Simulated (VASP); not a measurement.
# Shielding tensors and field gradients of Na2SO4, part 3 of 3

Wanted: the shieldings and field gradients at the nuclei of Na2SO4. The cell has space group Cmcm. The start is a cell from a database of measured crystal structures.

VASP 6.6.1, plane waves and PAW; the level of theory is named at each step.

So far. Step 2 (Ground state): The cell has a gap of 4.72 eV on this mesh and a pressure of -8.1 GPa, which holds the misfit of the given cell and coordinates with this functional, and any error of cutoff, mesh and data sets. Forces of up to 1.9 eV/Å remain in these settings, which points to faulty coordinates in the entry.

The database entry behind the starting cell is an old determination (1940), so it need not match the best structure at ambient conditions.

## 3. Shielding tensors (continued)

Level of this step: chemical shifts by linear response (GIPAW), LDA; plane waves and PAW (S, Na_pv, O) (VASP).

Parts of OUTCAR (step 3):

```text
 Found     21 irreducible k-points:

   k-points           NKPTS =     21   k-points in BZ     NKDIM =     21   number of bands    NBANDS=     58

   NELECT =      88.0000    total number of electrons

  Total       -7.7802956     -9.5901108    -12.1212004      0.0000000      0.0000000      0.0000000
  in kB      -71.5513756    -88.1953150   -111.4724429      0.0000000      0.0000000      0.0000000
  external PRESSURE =     -90.4063778 kB  Pullay stress =       0.0000000 kB

 POSITION                                       TOTAL-FORCE (eV/Angst)
 -----------------------------------------------------------------------------------
      2.79500     -3.09871      5.23500         0.000000      0.408688     -0.000000
      2.79500      3.09871      1.74500         0.000000     -0.408688     -0.000000
      2.79500      0.00000      3.49000         0.000000     -0.000000     -0.000000
      2.79500      0.00000      0.00000         0.000000     -0.000000     -0.000000
      2.79500      2.81295      5.23500         0.000000     -0.005384     -0.000000
      2.79500     -2.81295      1.74500         0.000000      0.005384     -0.000000
      2.79500      2.23250      2.98744         0.000000      1.143671     -1.835969
      2.79500     -2.23250      6.47744         0.000000     -1.143671     -1.835969
      2.79500     -2.23250      3.99256         0.000000     -1.143671      1.835969
      2.79500      2.23250      0.50256         0.000000      1.143671      1.835969
      1.22980     -0.47329      1.74500        -1.186169     -0.881948     -0.000000
      4.36020      0.47329      5.23500         1.186169      0.881948     -0.000000
      1.22980      0.47329      5.23500        -1.186169      0.881948     -0.000000
      4.36020     -0.47329      1.74500         1.186169     -0.881948     -0.000000
 -----------------------------------------------------------------------------------
    total drift:                                0.000000     -0.000000     -0.000000

 Electric field gradients after diagonalization (V/A^2)
 (convention: |V_zz| > |V_xx| > |V_yy|)
----------------------------------------------------------------------
 ion       V_xx      V_yy      V_zz     asymmetry (V_yy - V_xx)/ V_zz
----------------------------------------------------------------------
   1       2.049     0.398    -2.447       0.675
   2       2.049     0.398    -2.447       0.675
   3       3.208     2.976    -6.185       0.038
   4       3.208     2.976    -6.185       0.038
   5      10.886     2.320   -13.206       0.649
   6      10.886     2.320   -13.206       0.649
   7     -74.671   -67.685   142.356       0.049
   8     -74.671   -67.685   142.356       0.049
   9     -74.671   -67.685   142.356       0.049
  10     -74.671   -67.685   142.356       0.049
  11     -74.969   -63.807   138.776       0.080
  12     -74.969   -63.807   138.776       0.080
  13     -74.969   -63.807   138.776       0.080
  14     -74.969   -63.807   138.776       0.080
----------------------------------------------------------------------

  ORBITAL MAGNETIC SUSCEPTIBILITY, excluding core contribution
 -------------------------------------------------------------
  Approximate magnetic susceptibility, pGv (10^-6 cm^3/mole)
     1        -85.385431          0.000000          0.000000
     2          0.000000        -84.805182          0.000000
     3          0.000000         -0.000000        -84.794680
 -------------------------------------------------------------
  Approximate magnetic susceptibility, vGv (10^-6 cm^3/mole)
     1        -79.446312          0.000000          0.000000
     2          0.000000        -78.663456         -0.000000
     3          0.000000          0.000000        -78.965234

  CSA tensor (J. Mason, Solid State Nucl. Magn. Reson. 2, 285 (1993))
  for chemical shielding  (including the isotropic core contribution)

  BDIR labels direction of applied magnetic field (i.e. B0)
  For BDIR==1, B0 along x-axis, etc.
  Induced field listed along cartesian directions for each BDIR
 ------------------------------------------------------------------------------------------
                 EXCLUDING G=0 CONTRIBUTION              INCLUDING G=0 CONTRIBUTION
 ------------------------------------------------------------------------------------------
  ion  BDIR            X           Y           Z                X           Y           Z
          (   iso_shield        span        skew ) (   iso_shield        span        skew )
 ------------------------------------------------------------------------------------------
    1     1      63.8498      0.0000      0.0000          71.3774      0.0000      0.0000
          2       0.0000     78.1009      0.0000           0.0000     85.5822     -0.0000
          3       0.0000     -0.0000    102.1228           0.0000     -0.0000    109.6033
          (      81.3578     38.2731      0.2553 ) (      88.8543     38.2259      0.2568 )

    2     1      63.8498      0.0000      0.0000          71.3774      0.0000      0.0000
          2       0.0000     78.1009      0.0000           0.0000     85.5822     -0.0000
          3       0.0000     -0.0000    102.1228           0.0000     -0.0000    109.6033
          (      81.3578     38.2731      0.2553 ) (      88.8543     38.2259      0.2568 )

    3     1     528.8825      0.0000      0.0000         536.4102      0.0000      0.0000
          2       0.0000    541.0273      3.4627           0.0000    548.5086      3.4627
          3       0.0000     -2.0870    532.2948           0.0000     -2.0870    539.7753
          (     534.0682     12.1986      0.4494 ) (     541.5647     12.1523      0.4550 )

    4     1     528.8825      0.0000      0.0000         536.4102      0.0000      0.0000
          2       0.0000    541.0273     -3.4627           0.0000    548.5086     -3.4627
          3       0.0000      2.0870    532.2948           0.0000      2.0870    539.7753
          (     534.0682     12.1986      0.4494 ) (     541.5647     12.1523      0.4550 )

    5     1     528.6772     -0.0000      0.0000         536.2049     -0.0000      0.0000
          2       0.0000    546.6056      0.0000           0.0000    554.0869     -0.0000
          3       0.0000     -0.0000    570.7265           0.0000     -0.0000    578.2070
          (     548.6698     42.0492      0.1473 ) (     556.1663     42.0021      0.1485 )

    6     1     528.6772     -0.0000      0.0000         536.2049     -0.0000      0.0000
          2       0.0000    546.6056      0.0000           0.0000    554.0869     -0.0000
          3       0.0000     -0.0000    570.7265           0.0000     -0.0000    578.2070
          (     548.6698     42.0492      0.1473 ) (     556.1663     42.0021      0.1485 )

    7     1      -2.2420      0.0000      0.0000           5.2857      0.0000      0.0000
          2       0.0000     32.8848    -59.4465           0.0000     40.3661    -59.4465
          3       0.0000    -58.8413     92.1800           0.0000    -58.8413     99.6604
          (      40.9409    132.3176      0.9791 ) (      48.4374    132.3172      0.9784 )

    8     1      -2.2420     -0.0000      0.0000           5.2857     -0.0000      0.0000
          2       0.0000     32.8848     59.4465           0.0000     40.3661     59.4465
          3       0.0000     58.8413     92.1800           0.0000     58.8413     99.6604
          (      40.9409    132.3176      0.9791 ) (      48.4374    132.3172      0.9784 )

    9     1      -2.2420      0.0000      0.0000           5.2857      0.0000      0.0000
          2       0.0000     32.8848    -59.4465           0.0000     40.3661    -59.4465
          3       0.0000    -58.8413     92.1800           0.0000    -58.8413     99.6604
          (      40.9409    132.3176      0.9791 ) (      48.4374    132.3172      0.9784 )

   10     1      -2.2420     -0.0000      0.0000           5.2857     -0.0000      0.0000
          2       0.0000     32.8848     59.4465           0.0000     40.3661     59.4465
          3       0.0000     58.8413     92.1800           0.0000     58.8413     99.6604
          (      40.9409    132.3176      0.9791 ) (      48.4374    132.3172      0.9784 )

   11     1     100.1067     68.9082     -0.0000         107.6344     68.9082     -0.0000
          2      72.2972     53.2333      0.0000          72.2972     60.7146      0.0000
          3      -0.0000      0.0000     -3.0770          -0.0000      0.0000      4.4035
          (      50.0877    154.1380      0.9305 ) (      57.5842    154.1693      0.9303 )

   12     1     100.1067     68.9082     -0.0000         107.6344     68.9082     -0.0000
          2      72.2972     53.2333      0.0000          72.2972     60.7146      0.0000
          3      -0.0000      0.0000     -3.0770          -0.0000      0.0000      4.4035
          (      50.0877    154.1380      0.9305 ) (      57.5842    154.1693      0.9303 )

   13     1     100.1067    -68.9082      0.0000         107.6344    -68.9082      0.0000
          2     -72.2972     53.2333     -0.0000         -72.2972     60.7146     -0.0000
          3       0.0000     -0.0000     -3.0770           0.0000     -0.0000      4.4035
          (      50.0877    154.1380      0.9305 ) (      57.5842    154.1693      0.9303 )

   14     1     100.1067    -68.9082      0.0000         107.6344    -68.9082      0.0000
          2     -72.2972     53.2333     -0.0000         -72.2972     60.7146     -0.0000
          3       0.0000     -0.0000     -3.0770           0.0000     -0.0000      4.4035
          (      50.0877    154.1380      0.9305 ) (      57.5842    154.1693      0.9303 )
 ------------------------------------------------------------------------------------------

[... 7 parts as in an earlier step ...]

[... 2 further parts left out ...]
```

The atoms bear forces, and field gradients depend strongly on their positions.

This step gave:

| Item | Value |
| --- | --- |
| free energy (TOTEN) | -86.9165 eV |
| Fermi energy | 0.6451 eV |
| pressure | -9.041 GPa |
| gap on the k-mesh | 4.721 eV |
| least direct gap on the k-mesh | 4.927 eV |

Valence and core; the G = 0 term is that of a spherical sample. NMR shielding, by row:

| atom | isotropic shielding (ppm) | span (ppm) | skew | isotropic shielding without the G = 0 term (ppm) |
| --- | --- | --- | --- | --- |
| S1 | 88.85 | 38.23 | 0.2568 | 81.36 |
| S2 | 88.85 | 38.23 | 0.2568 | 81.36 |
| Na3 | 541.6 | 12.15 | 0.455 | 534.1 |
| Na4 | 541.6 | 12.15 | 0.455 | 534.1 |
| Na5 | 556.2 | 42 | 0.1485 | 548.7 |
| Na6 | 556.2 | 42 | 0.1485 | 548.7 |
| O7 | 48.44 | 132.3 | 0.9784 | 40.94 |
| O8 | 48.44 | 132.3 | 0.9784 | 40.94 |
| O9 | 48.44 | 132.3 | 0.9784 | 40.94 |
| O10 | 48.44 | 132.3 | 0.9784 | 40.94 |
| O11 | 57.58 | 154.2 | 0.9303 | 50.09 |
| O12 | 57.58 | 154.2 | 0.9303 | 50.09 |
| O13 | 57.58 | 154.2 | 0.9303 | 50.09 |
| O14 | 57.58 | 154.2 | 0.9303 | 50.09 |

Electric field gradients, by row:

| atom | Vxx (V/Å²) | Vyy (V/Å²) | Vzz (V/Å²) | asymmetry |
| --- | --- | --- | --- | --- |
| S1 | 2.049 | 0.398 | -2.447 | 0.675 |
| S2 | 2.049 | 0.398 | -2.447 | 0.675 |
| Na3 | 3.208 | 2.976 | -6.185 | 0.038 |
| Na4 | 3.208 | 2.976 | -6.185 | 0.038 |
| Na5 | 10.89 | 2.32 | -13.21 | 0.649 |
| Na6 | 10.89 | 2.32 | -13.21 | 0.649 |
| O7 | -74.67 | -67.69 | 142.4 | 0.049 |
| O8 | -74.67 | -67.69 | 142.4 | 0.049 |
| O9 | -74.67 | -67.69 | 142.4 | 0.049 |
| O10 | -74.67 | -67.69 | 142.4 | 0.049 |
| O11 | -74.97 | -63.81 | 138.8 | 0.08 |
| O12 | -74.97 | -63.81 | 138.8 | 0.08 |
| O13 | -74.97 | -63.81 | 138.8 | 0.08 |
| O14 | -74.97 | -63.81 | 138.8 | 0.08 |

## 4. Summary of results

```yaml
s_isotropic_shielding: 88.9 ppm
na_isotropic_shielding: 541.6, 556.2 ppm
o_isotropic_shielding: 48.4, 57.6 ppm
```

At LDA the isotropic shieldings are S 88.9 ppm; Na 541.6, 556.2 ppm; O 48.4, 57.6 ppm. The widest tensor is that of O11, with a span (largest less smallest principal value) of 154 ppm. The largest field gradient is Vzz = 142 V/Å² at O7. Shifts were not obtained, since a shift is the shielding of a reference compound, computed alike, less these values; differences between sites of one element need no reference, and the more shielded site has the lower shift. The G = 0 term is the part set by the sample's shape, taken here for a sphere. No finer mesh was run. The cell has space group Cmcm. The given cell is kept, although it stands at -9.0 GPa at LDA and ENCUT = 520 eV, which holds the mismatch of the given cell with this functional and any basis-set error. The atoms weren't relaxed and carry forces of up to 2.2 eV/Å at LDA in the first shielding run, so the numbers belong to the given coordinates, and a relaxation would change them. So large a force or stress means that the entry has faulty coordinates, and the values can't be taken for those of the compound.

Wall times of the underlying runs (VASP, LDA, Na2SO4, 14 atoms, cutoff 520 eV), all on 8 MPI ranks of AMD EPYC 7R43 (Zen 3), shared host:

| run | k-mesh | wall time |
| --- | --- | --- |
| SCF | 4×4×3 | 44 s |
| NMR shieldings and field gradients | 4×4×4 | 32 min |

[Lines on the potential files, build, host, timing and source positions are cut from VASP's logs without a mark.]

[Logs are printed without paths, hosts, clocks, repeated set-up lines and the standing remarks that a program may print on its own settings, such as how far it seeks lower states.]

[Hosts, paths, dates, database ids (printed as entryN), source tags and the programs' standing remarks are cut or masked in the printed files.]
